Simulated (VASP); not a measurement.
# LaSb (Fm-3m) in VASP: notebook, part 2 of 2

VASP 6.6.1.

### Step 3. Single point, PBEsol

This run uses another cell than the first one, of 33.59 Å³/atom.

Contents of INCAR:

```
ALGO = Normal ; EDIFF = 1E-6
ENCUT = 520 ; GGA = PS
ISIF = 2 ; ISMEAR = 1
LASPH = True ; LCHARG = False
LREAL = False ; LWAVE = False
NBANDS = 15 ; NELM = 60
PREC = Accurate ; SIGMA = 0.1
```

Contents of KPOINTS:

```
k-points
0
Gamma
  9 9 9
```

Contents of POSCAR:

```
LaSb
1.0
    0.0000000000      3.2266499961      3.2266499961
    3.2266499961      0.0000000000      3.2266499961
    3.2266499961      3.2266499961      0.0000000000
La Sb
1 1
Direct
    0.0000000000      0.0000000000      0.0000000000
    0.5000000000      0.5000000000      0.5000000000
```

Potentials or basis: VASP PAW PBE potentials, release 64 (La, Sb).

The run is started by

```
$ cat potpaw_PBE.64/La/POTCAR potpaw_PBE.64/Sb/POTCAR > POTCAR
$ mpirun -np 1 vasp_std > vasp.out
```

OUTCAR:

```text
EDIFF = 1E-6
   ENCUT = 520
   GGA = PS
   ISIF = 2
   ISMEAR = 1
   LASPH = True
   LREAL = False
   NELM = 60
   PREC = Accurate

 ion  position               nearest neighbor table
   1  0.000  0.000  0.000-   2 3.23   2 3.23   2 3.23   2 3.23   2 3.23   2 3.23
   2  0.500  0.500  0.500-   1 3.23   1 3.23   1 3.23   1 3.23   1 3.23   1 3.23

  LATTYP: Found a face centered cubic cell.
 ALAT       =     6.4532999922

  Lattice vectors:

 A1 = (   0.0000000000,   3.2266499961,   3.2266499961)
 A2 = (   3.2266499961,   0.0000000000,   3.2266499961)
 A3 = (   3.2266499961,   3.2266499961,   0.0000000000)

Analysis of symmetry for initial positions (statically):
=====================================================================
 Subroutine PRICEL returns:
 Original cell was already a primitive cell.

 Routine SETGRP: Setting up the symmetry group for a
 face centered cubic supercell.

 Subroutine GETGRP returns: Found 48 space group operations
 (whereof 48 operations were pure point group operations)
 out of a pool of 48 trial point group operations.

The static configuration has the point symmetry O_h .

Analysis of symmetry for dynamics (positions and initial velocities):
=====================================================================
 Subroutine PRICEL returns:
 Original cell was already a primitive cell.

 Routine SETGRP: Setting up the symmetry group for a
 face centered cubic supercell.

 Subroutine GETGRP returns: Found 48 space group operations
 (whereof 48 operations were pure point group operations)
 out of a pool of 48 trial point group operations.

The dynamic configuration has the point symmetry O_h .

 Subroutine INISYM returns: Found 48 space group operations
 (whereof 48 operations are pure point group operations),
 and found     1 'primitive' translations

----------------------------------------------------------------------------------------

                                     Primitive cell

  volume of cell :      67.1870

  direct lattice vectors                    reciprocal lattice vectors
     0.000000000  3.226649996  3.226649996    -0.154959478  0.154959478  0.154959478
[... 120 lines left out ...]
  volume of cell :       67.19
 maximum number of plane-waves:      1829
 NGX is ok and might be reduce to    36
   NGX = 17   NGY = 17   NGZ = 17

 number of electron      15.9999999 magnetization

 Free energy of the ion-electron system (eV)
  ---------------------------------------------------
  ext. energy  EPLUGINS =         0.00000000
  ---------------------------------------------------
  free energy    TOTEN  =       -12.41139758 eV

  energy without entropy =      -12.41105474  energy(sigma->0) =      -12.41128330

 E-fermi :   6.6868     XC(G=0):  -9.6044

 val. band max:        6.6678121240   @ k =   0.3333   0.3333   0.0000
 cond. band min:       6.7017283659   @ k =   0.1111   0.1111   0.0000
 fundamental gap:      0.0339162419
 Fermi energy:         6.6867584926

 k-point     1 :       0.0000    0.0000    0.0000
  band No.  band energies     occupation
      1     -25.7046      2.00000
      2      -9.3273      2.00000
      3      -9.3273      2.00000
      4      -9.3273      2.00000
      5      -2.2641      2.00000
      6       6.9721     -0.00041
      7       6.9721     -0.00041
      8       6.9722     -0.00041
      9       7.9731     -0.00000
     10       7.9731     -0.00000
     11       7.9731     -0.00000
     12       8.7203      0.00000
     13       8.7203      0.00000
     14       8.7998      0.00000
[... 401 lines left out ...]
      2      -9.5895      2.00000
      3      -9.4310      2.00000
      4      -9.4310      2.00000
      5      -1.6624      2.00000
      6       5.1042      2.00000
      7       6.4256      2.00138
      8       6.4638      2.00712
      9       6.4638      2.00712
     10       8.9931      0.00000
     11       9.0284      0.00000
     12       9.0746      0.00000
     13       9.0746      0.00000
     14       9.1778      0.00000
     15       9.5695      0.00000

 [... further k-points ...]

------------------------ aborting loop because EDIFF is reached ----------------------------------------

  FORCE on cell =-STRESS in cart. coord.  units (eV):
  Direction    XX          YY          ZZ          XY          YZ          ZX
  --------------------------------------------------------------------------------------
  -------------------------------------------------------------------------------------
  Total       -0.0186178     -0.0186178     -0.0186178     -0.0000000      0.0000000     -0.0000000
  in kB       -0.4439692     -0.4439692     -0.4439692     -0.0000000      0.0000000     -0.0000000
  external PRESSURE =      -0.4439692 kB  Pullay stress =       0.0000000 kB

 VOLUME and BASIS-vectors are now :
 -----------------------------------------------------------------------------
  energy-cutoff  :      520.00
  volume of cell :       67.19
      direct lattice vectors                 reciprocal lattice vectors
     0.000000000  3.226649996  3.226649996    -0.154959478  0.154959478  0.154959478
     3.226649996  0.000000000  3.226649996     0.154959478 -0.154959478  0.154959478
     3.226649996  3.226649996  0.000000000     0.154959478  0.154959478 -0.154959478

 POSITION                                       TOTAL-FORCE (eV/Angst)
 -----------------------------------------------------------------------------------
      0.00000      0.00000      0.00000         0.000000      0.000000      0.000000
      3.22665      3.22665      3.22665        -0.000000     -0.000000     -0.000000
 -----------------------------------------------------------------------------------
    total drift:                                0.000000      0.000000      0.000000

  FREE ENERGIE OF THE ION-ELECTRON SYSTEM (eV)
  ---------------------------------------------------
  free  energy   TOTEN  =       -12.4113975803 eV

  energy  without entropy=      -12.4110547437  energy(sigma->0) =      -12.41128330
```

OSZICAR:

```text
N       E                     dE             d eps       ncg     rms          rms(c)
DAV:   1     0.130374977487E+03    0.13037E+03   -0.54295E+03  1050   0.125E+03
DAV:   2     0.123259422445E+01   -0.12914E+03   -0.11902E+03  1382   0.189E+02
DAV:   3    -0.117636769227E+02   -0.12996E+02   -0.12769E+02  1432   0.101E+02
DAV:   4    -0.124773212848E+02   -0.71364E+00   -0.71086E+00  1978   0.178E+01
DAV:   5    -0.124969433161E+02   -0.19622E-01   -0.19619E-01  1296   0.286E+00    0.339E+00
DAV:   6    -0.124231040145E+02    0.73839E-01   -0.13778E-01  1668   0.178E+00    0.215E+00
DAV:   7    -0.124089182432E+02    0.14186E-01   -0.73130E-02  1721   0.160E+00    0.642E-01
DAV:   8    -0.124106029655E+02   -0.16847E-02   -0.16737E-02  1764   0.101E+00    0.138E-01
DAV:   9    -0.124109714903E+02   -0.36852E-03   -0.27901E-03  1974   0.416E-01    0.898E-02
DAV:  10    -0.124112679707E+02   -0.29648E-03   -0.87156E-04  1560   0.204E-01    0.390E-02
DAV:  11    -0.124113354590E+02   -0.67488E-04   -0.42643E-04  2042   0.141E-01    0.379E-02
DAV:  12    -0.124113735336E+02   -0.38075E-04   -0.71550E-05  1282   0.548E-02    0.249E-02
DAV:  13    -0.124113953938E+02   -0.21860E-04   -0.10666E-04  1742   0.624E-02    0.106E-02
DAV:  14    -0.124113973905E+02   -0.19967E-05   -0.14497E-05  1785   0.258E-02    0.430E-03
DAV:  15    -0.124113975803E+02   -0.18986E-06   -0.25598E-06  1130   0.979E-03
   1 F= -.12411398E+02 E0= -.12411283E+02  d E =-.342837E-03
```

stdout:

```text
POSCAR found type information on POSCAR LaSb
 POSCAR found :  2 types and       2 ions
 scaLAPACK will be used
 -----------------------------------------------------------------------------
|                                                                             |
|                                                                             |
|     You enforced a specific xc type in the INCAR file but a different       |
|     I HOPE YOU KNOW WHAT YOU ARE DOING!                                     |
|                                                                             |
 -----------------------------------------------------------------------------

 LDA part: xc-table for (Slater+PW92), standard interpolation
 POSCAR, INCAR and KPOINTS ok, starting setup
 FFT: planning ... GRIDC
 FFT: planning ... GRID_SOFT
 FFT: planning ... GRID
 WAVECAR not read
 entering main loop
```

Wall time 91 s (1 thread of Intel Xeon 8259CL, shared host); peak memory 0.24 GiB.

What came out:

| Property | Result |
| --- | --- |
| Free energy | -12.4114 eV |
| Pressure | 0.0 GPa |
| Band gap on the k mesh | zero (bands 8 and 9 overlap by 0.51 eV) |

Caveat: the PAW data sets were made with another functional, which shifts forces and pressure a little; spin-orbit coupling is left out, which moves the levels of the heavy elements.

The gap in the log of VASP goes by the Fermi energy; the results here count the filled bands.